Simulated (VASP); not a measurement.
# YTl (Pm-3m) in VASP: notebook

The runs below take YTl through single point, relaxation of cell and atoms, with PBEsol.

All numbers are computed with VASP 6.6.1; they aren't measurements. Logs are shortened: lines on timing, memory, paths and dates and some standing lists are left out, and cuts for length are marked.

### 1 The cell of the first run

The structure is cubic, space group Pm-3m (No. 221). Conventional cell: a = 3.589 Å, b = 3.589 Å, c = 3.589 Å, α = 90.00°, β = 90.00°, γ = 90.00°. Y (site symmetry m-3m) has 8 Tl at 3.11 Å and 6 Y at 3.59 Å within 4.1 Å. Within 4.1 Å of Tl (site symmetry m-3m) lie 8 Y at 3.11 Å and 6 Tl at 3.59 Å.

### 2 Single point, PBEsol

INCAR reads:

```
ALGO     = Normal         # electronic algorithm
EDIFF    = 1E-6           # SCF threshold, eV
ENCUT    = 500            # plane-wave cutoff, eV
GGA      = PS             # functional
GGA_COMPAT= F            
ISIF     = 2              # what is computed and relaxed
ISMEAR   = -1             # smearing method
LASPH    = T              # aspherical terms in the spheres
LCHARG   = F              # write CHGCAR
LREAL    = F              # projectors in reciprocal space
LWAVE    = F              # write WAVECAR
NBANDS   = 19             # bands
NELM     = 120            # most SCF steps
PREC     = Accurate       # precision mode
SIGMA    = 0.05           # smearing width, eV
```

KPOINTS reads:

```
k-points
0
Gamma
  12 12 12
```

POSCAR reads:

```
YTl
1.0
    3.5894717017      0.0000000000      0.0000000000
    0.0000000000      3.5894717017      0.0000000000
    0.0000000000      0.0000000000      3.5894717017
Y Tl
1 1
Direct
    0.5000000000      0.5000000000      0.5000000000
    0.0000000000      0.0000000000      0.0000000000
```

Potentials or basis: VASP PAW PBE potentials, release 64 (Y_sv, Tl_d).

Started as:

```bash
$ cat potpaw_PBE.64/Y_sv/POTCAR potpaw_PBE.64/Tl_d/POTCAR > POTCAR
$ mpirun -np 1 vasp_std > vasp.out
```

OUTCAR:

```text
EDIFF = 1E-6
   ENCUT = 500
   GGA = PS
   ISIF = 2
   ISMEAR = -1
   LASPH = T
   LREAL = F
   NELM = 120
   PREC = Accurate

 ion  position               nearest neighbor table
   1  0.500  0.500  0.500-   2 3.11   2 3.11   2 3.11   2 3.11   2 3.11   2 3.11   2 3.11   2 3.11

   2  0.000  0.000  0.000-   1 3.11   1 3.11   1 3.11   1 3.11   1 3.11   1 3.11   1 3.11   1 3.11

  LATTYP: Found a simple cubic cell.
 ALAT       =     3.5894717017

  Lattice vectors:

 A1 = (   3.5894717017,   0.0000000000,   0.0000000000)
 A2 = (   0.0000000000,   3.5894717017,   0.0000000000)
 A3 = (   0.0000000000,   0.0000000000,   3.5894717017)

Analysis of symmetry for initial positions (statically):
=====================================================================
 Subroutine PRICEL returns:
 Original cell was already a primitive cell.

 Routine SETGRP: Setting up the symmetry group for a
 simple cubic supercell.

 Subroutine GETGRP returns: Found 48 space group operations
 (whereof 48 operations were pure point group operations)
 out of a pool of 48 trial point group operations.

The static configuration has the point symmetry O_h .

Analysis of symmetry for dynamics (positions and initial velocities):
=====================================================================
 Subroutine PRICEL returns:
 Original cell was already a primitive cell.

 Routine SETGRP: Setting up the symmetry group for a
 simple cubic supercell.

 Subroutine GETGRP returns: Found 48 space group operations
 (whereof 48 operations were pure point group operations)
 out of a pool of 48 trial point group operations.

The dynamic configuration has the point symmetry O_h .

 Subroutine INISYM returns: Found 48 space group operations
 (whereof 48 operations are pure point group operations),
 and found     1 'primitive' translations

----------------------------------------------------------------------------------------

                                     Primitive cell

  volume of cell :      46.2479

  direct lattice vectors                    reciprocal lattice vectors
     3.589471702  0.000000000  0.000000000     0.278592529  0.000000000  0.000000000
     0.000000000  3.589471702  0.000000000     0.000000000  0.278592529  0.000000000
[... 73 lines left out ...]
   NGX,Y,Z   is equivalent  to a cutoff of  12.97, 12.97, 12.97 a.u.
   NGXF,Y,Z  is equivalent  to a cutoff of  25.94, 25.94, 25.94 a.u.
 SYSTEM =  unknown system
   PREC   = accura    normal or accurate (medium, high low for compatibility)
   ISTART =      0    job   : 0-new  1-cont  2-samecut
   ICHARG =      2    charge: 1-file 2-atom 10-const
   ISPIN  =      1    spin polarized calculation?
   LNONCOLLINEAR =      F non collinear calculations
   LSORBIT =      F    spin-orbit coupling
   LASPH  =      T    aspherical Exc in radial PAW
   ENCUT  =  500.0 eV  36.75 Ry    6.06 a.u.   6.54  6.54  6.54*2*pi/ulx,y,z
   NELM   =    120;   NELMIN=  2; NELMDL= -5     # of ELM steps
   EDIFF  = 0.1E-05   stopping-criterion for ELM
   LREAL  =      F    real-space projection
   EDIFFG = 0.1E-04   stopping-criterion for IOM
   NSW    =      0    number of steps for IOM
   IBRION =     -1    ionic relax: 0-MD 1-quasi-New 2-CG
   NFREE  =      0    steps in history (QN), initial steepest desc. (CG)
   ISIF   =      2    stress and relaxation
   ISYM   =      2    0-nonsym 1-usesym 2-fastsym
   POTIM  = 0.5000    time-step for ionic-motion
   TEBEG  =    0.0;   TEEND  =   0.0 temperature during run
   PSTRESS=    0.0 pullay stress
   NELECT =      24.0000    total number of electrons
   NUPDOWN=      -1.0000    fix difference up-down
   EMIN   =  10.00;   EMAX   =-10.00  energy-range for DOS
   EFERMI =   0.00;   METHOD = LEGACY
   ISMEAR =    -1;   SIGMA  =   0.05  broadening in eV -4-tet -1-fermi 0-gaus
   EFERMI_NEDOS =   21; number of points for ismear=-14 and -15
   IALGO  =     38    algorithm
   IMIX   =      4    mixing-type and parameters
     AMIX     =   0.40;   BMIX     =  1.00
     AMIX_MAG =   1.60;   BMIX_MAG =  1.00
  volume/ion in A,a.u.               =      23.12       156.05
  Fermi-wavevector in a.u.,A,eV,Ry     =   1.315572  2.486071 23.548017  1.730730
  Thomas-Fermi vector in A             =   2.445745
   LORBIT       =      0    0 simple, 1 ext, 2 COOP (PROOUT), +10 PAW based schemes
   GGA     = PS    functional components
   LHFCALC =     F    Hartree Fock is set to
   AEXX    =    0.0000 exact exchange contribution
   IVDW    =     0    specifies the selected vdW correction
   LEPSILON=     F    determine dielectric tensor
   LRPA    =     F    only Hartree local field effects (RPA)
 non-spin polarized calculation
  energy-cutoff  :      500.00
  volume of cell :       46.25
 maximum number of plane-waves:      1208
 NGX is ok and might be reduce to    28
   NGX = 13   NGY = 13   NGZ = 13

 number of electron      23.9999999 magnetization

 Free energy of the ion-electron system (eV)
  ---------------------------------------------------
  ext. energy  EPLUGINS =         0.00000000
  ---------------------------------------------------
  free energy    TOTEN  =       -10.21791430 eV

  energy without entropy =      -10.20840513  energy(sigma->0) =      -10.21315972

 E-fermi :   7.0890     XC(G=0): -11.2605

 val. band max:        7.0723378875   @ k =   0.5000   0.0833   0.0000
 cond. band min:       7.1005327048   @ k =   0.4167   0.0833   0.0833
 fundamental gap:      0.0281948172
 Fermi energy:         7.0889947628

 k-point     1 :       0.0000    0.0000    0.0000
  band No.  band energies     occupation
      1     -35.4000      2.00000
      2     -15.3502      2.00000
      3     -15.3502      2.00000
      4     -15.3502      2.00000
      5      -4.8892      2.00000
      6      -4.8892      2.00000
[... 505 lines left out ...]
      6      -4.7198      2.00000
[... 11 lines left out ...]
     18      14.1948      0.00000
     19      14.7891      0.00000

 [... further k-points ...]
[... 5 lines left out ...]
  --------------------------------------------------------------------------------------
  -------------------------------------------------------------------------------------
  Total        2.8387164      2.8387164      2.8387164     -0.0000000     -0.0000000     -0.0000000
  in kB       98.3424418     98.3424418     98.3424418     -0.0000000     -0.0000000     -0.0000000
  external PRESSURE =      98.3424418 kB  Pullay stress =       0.0000000 kB

 VOLUME and BASIS-vectors are now :
 -----------------------------------------------------------------------------
  energy-cutoff  :      500.00
  volume of cell :       46.25
      direct lattice vectors                 reciprocal lattice vectors
     3.589471702  0.000000000  0.000000000     0.278592529  0.000000000  0.000000000
     0.000000000  3.589471702  0.000000000     0.000000000  0.278592529  0.000000000
     0.000000000  0.000000000  3.589471702     0.000000000  0.000000000  0.278592529

 POSITION                                       TOTAL-FORCE (eV/Angst)
 -----------------------------------------------------------------------------------
      1.79474      1.79474      1.79474         0.000000      0.000000      0.000000
      0.00000      0.00000      0.00000         0.000000      0.000000      0.000000
 -----------------------------------------------------------------------------------
    total drift:                               -0.000000      0.000000      0.000000

  FREE ENERGIE OF THE ION-ELECTRON SYSTEM (eV)
  ---------------------------------------------------
  free  energy   TOTEN  =       -10.2179143029 eV

  energy  without entropy=      -10.2084051340  energy(sigma->0) =      -10.21315972
```

OSZICAR:

```text
N       E                     dE             d eps       ncg     rms          rms(c)
DAV:   1     0.107667429126E+03    0.10767E+03   -0.12473E+04  3296   0.119E+03
DAV:   2    -0.561203473830E+01   -0.11328E+03   -0.11131E+03  3608   0.278E+02
DAV:   3    -0.105530632660E+02   -0.49410E+01   -0.48925E+01  5134   0.403E+01
DAV:   4    -0.106688310726E+02   -0.11577E+00   -0.11549E+00  3819   0.512E+00
DAV:   5    -0.106710719481E+02   -0.22409E-02   -0.22407E-02  3779   0.562E-01    0.311E+01
DAV:   6    -0.102994140771E+02    0.37166E+00   -0.42228E-01  3537   0.460E+00    0.193E+01
DAV:   7    -0.102308271875E+02    0.68587E-01   -0.54789E-01  4194   0.480E+00    0.233E+00
DAV:   8    -0.102183180489E+02    0.12509E-01   -0.91451E-02  3459   0.212E+00    0.931E-01
DAV:   9    -0.102179030230E+02    0.41503E-03   -0.31170E-03  3560   0.377E-01    0.100E-01
DAV:  10    -0.102179209414E+02   -0.17918E-04   -0.19816E-04  3652   0.945E-02    0.171E-01
DAV:  11    -0.102179139148E+02    0.70266E-05   -0.28036E-05  3665   0.332E-02    0.102E-02
DAV:  12    -0.102179143029E+02   -0.38812E-06   -0.25355E-06  3695   0.913E-03
   1 F= -.10217914E+02 E0= -.10213160E+02  d E =-.950917E-02
```

stdout:

```text
POSCAR found type information on POSCAR Y Tl
 POSCAR found :  2 types and       2 ions
 scaLAPACK will be used
 -----------------------------------------------------------------------------
|                                                                             |
|                                                                             |
|     You enforced a specific xc type in the INCAR file but a different       |
|     I HOPE YOU KNOW WHAT YOU ARE DOING!                                     |
|                                                                             |
 -----------------------------------------------------------------------------

 LDA part: xc-table for (Slater+PW92), standard interpolation
 POSCAR, INCAR and KPOINTS ok, starting setup
 FFT: planning ... GRIDC
 FFT: planning ... GRID_SOFT
 FFT: planning ... GRID
 WAVECAR not read
 entering main loop
```

It took 57 s on 1 thread of Intel Xeon (Emerald Rapids), shared host; peak memory 0.23 GiB.

What came out:

* Free energy: -10.2179 eV
* Pressure: 9.8 GPa
* Band gap on the k mesh: zero (bands 12 and 13 overlap by 3.08 eV)

Caveat: the cell stands under pressure; the PAW data sets were made with another functional, which shifts forces and pressure a little; spin-orbit coupling is left out, which moves the levels of the heavy elements.

### 3 Relaxation of cell and atoms, PBEsol, target pressure 10 GPa, at which the enthalpy is minimised

This run uses another cell than the first one, of 26.07 Å³/atom.

INCAR reads:

```
SYSTEM = YTl
PREC = Accurate ; ENCUT = 500
EDIFF = 1E-7 ; ISMEAR = -1
SIGMA = 0.05 ; LREAL = .False.
LASPH = .True. ; NELM = 120
ALGO = Normal ; ISIF = 3
LWAVE = .False. ; LCHARG = .False.
GGA = PS ; IBRION = 2
NSW = 100 ; EDIFFG = -0.002
PSTRESS = 100.0 ; GGA_COMPAT = .False.
NELMIN = 4
```

KPOINTS reads:

```
Automatic mesh
0
Gamma
  12 12 12
  0 0 0
```

POSCAR reads:

```
YTl
1.0
    3.7360681058      0.0000000000      0.0000000000
    0.0000000000      3.7360681058      0.0000000000
    0.0000000000      0.0000000000      3.7360681058
Y Tl
1 1
Direct
    0.5000000000      0.5000000000      0.5000000000
    0.0000000000      0.0000000000      0.0000000000
```

Potentials or basis: VASP PAW PBE potentials, release 64 (Y_sv, Tl_d).

Started as:

```bash
$ cat potpaw_PBE.64/Y_sv/POTCAR potpaw_PBE.64/Tl_d/POTCAR > POTCAR
$ mpirun -np 1 vasp_std > vasp.out
```

Wall time 4.8 min (1 thread of Intel Xeon (Emerald Rapids), shared host); peak memory 0.24 GiB.

It converged, with:

```yaml
Free_energy: -10.2161 eV
Relaxed_volume: 23.09 Å³/atom
Relaxed_cell: a = 3.588 Å, b = 3.588 Å, c = 3.588 Å, α = 90.00°, β = 90.00°, γ = 90.00°
Space_group_after_relaxing_to_0.1_Å: Pm-3m (No. 221)
Energy_change_on_relaxing_the_run_minimises_the_enthalpy: +81.5 meV/atom
Ionic_steps: 7
Pressure_after_relaxing: 10.0 GPa
Band_gap_on_the_k_mesh: zero (bands 12 and 13 overlap by 3.09 eV)
```

The path:
```tsv
step	energy change (eV)	largest force (eV/Å)	pressure (GPa)	volume (Å³)
1	0.0000	0.0000	-0.07	52.15
2	0.7717	0.0000	27.48	40.73
3	0.1542	0.0000	9.67	46.32
4	0.1617	0.0000	9.96	46.20
5	0.1689	0.0000	10.23	46.09
6	0.1566	0.0000	9.77	46.28
7	0.1629	0.0000	10.00	46.18
```

Final structure:
```
Y Tl
1.0
     3.58778    0.00000    0.00000
     0.00000    3.58778    0.00000
     0.00000    0.00000    3.58778
Y Tl
1 1
Cartesian
  1.7939 1.7939 1.7939
  0.0000 0.0000 0.0000
```

Levels at points of the mesh, in eV from the Fermi level:
| k point | band 9 | band 10 | band 11 | band 12 | band 13 | band 14 | band 15 | band 16 |
| --- | --- | --- | --- | --- | --- | --- | --- | --- |
| (0.00, 0.00, 0.00) | -11.61 | -9.67 | -0.13 | -0.13 | 3.59 | 3.59 | 3.59 | 4.14 |
| (0.50, 0.00, 0.00) | -11.57 | -7.01 | -4.48 | -0.11 | 0.65 | 0.65 | 3.93 | 5.31 |
| (0.50, 0.50, 0.00) | -11.30 | -6.63 | -1.42 | -1.42 | 0.09 | 2.81 | 2.81 | 5.25 |
| (0.50, 0.50, 0.50) | -11.29 | -4.10 | -2.92 | -2.92 | -2.92 | 5.16 | 5.16 | 5.16 |

Caveat: the cell is relaxed towards a set pressure, so the run minimises the enthalpy, not the energy; the PAW data sets were made with another functional, which shifts forces and pressure a little; spin-orbit coupling is left out, which moves the levels of the heavy elements.

The gap in the log of VASP goes by the Fermi energy; the results here count the filled bands.